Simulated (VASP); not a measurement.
# NbTe2: single point with PBEsol

The system is NbTe2.

```
Nb Te
1.0
     3.62816    0.00000    0.00000
    -1.81408    3.14207    0.00000
     0.00000    0.00000    6.73653
Nb Te
1 2
Direct
  0.00000 0.00000 0.00000
  0.66667 0.33333 0.72790
  0.33333 0.66667 0.27210
```

- Program: VASP 6.6.1
- Task: single point
- Functional: PBEsol
- Potentials or basis: VASP PAW PBE potentials, release 64 (Nb_sv, Te)
- Cutoff: 520 eV
- k mesh: 10 × 10 × 4
- Occupations: fermi-dirac, width 0.1 eV
- Spin: no spin polarisation
- Dipole correction: no
- Further INCAR settings: ALGO = Normal; EDIFF = 1e-07; NBANDS = 20

The pressure is 0.0 GPa and the largest force is 0.007 eV/Å. The band gap on the k mesh is zero (an odd number of electrons rules out a gap without spin polarisation).

Forces in eV/Å, atoms in the order of the input:
```
Nb   0.000  0.000  0.000
Te   0.000  0.000 -0.007
Te   0.000  0.000  0.007
```

Levels at points of the mesh, in eV from the Fermi level:
```tsv
k point	band 11	band 12	band 13	band 14	band 15	band 16
(0.00, 0.00, 0.00)	-0.20	0.03	0.03	1.22	1.22	3.48
(0.50, 0.00, 0.00)	-2.41	-1.02	-0.85	1.57	1.84	2.91
(0.00, 0.00, 0.50)	0.02	0.02	0.58	0.89	0.89	4.03
(0.50, 0.00, 0.50)	-1.42	-1.27	-0.43	1.57	2.09	3.02
```

Wall time 68 s on 1 thread of Intel(R) Xeon(R) Platinum 8488C (Sapphire Rapids), on a shared host, peak memory 0.23 GiB.

Caveat: the PAW data sets were made with another functional, which shifts forces and pressure a little; spin-orbit coupling is left out, which moves the levels of the heavy elements; this functional lacks dispersion, which binds the layers, so the pressure and a relaxed spacing across them are unreliable.
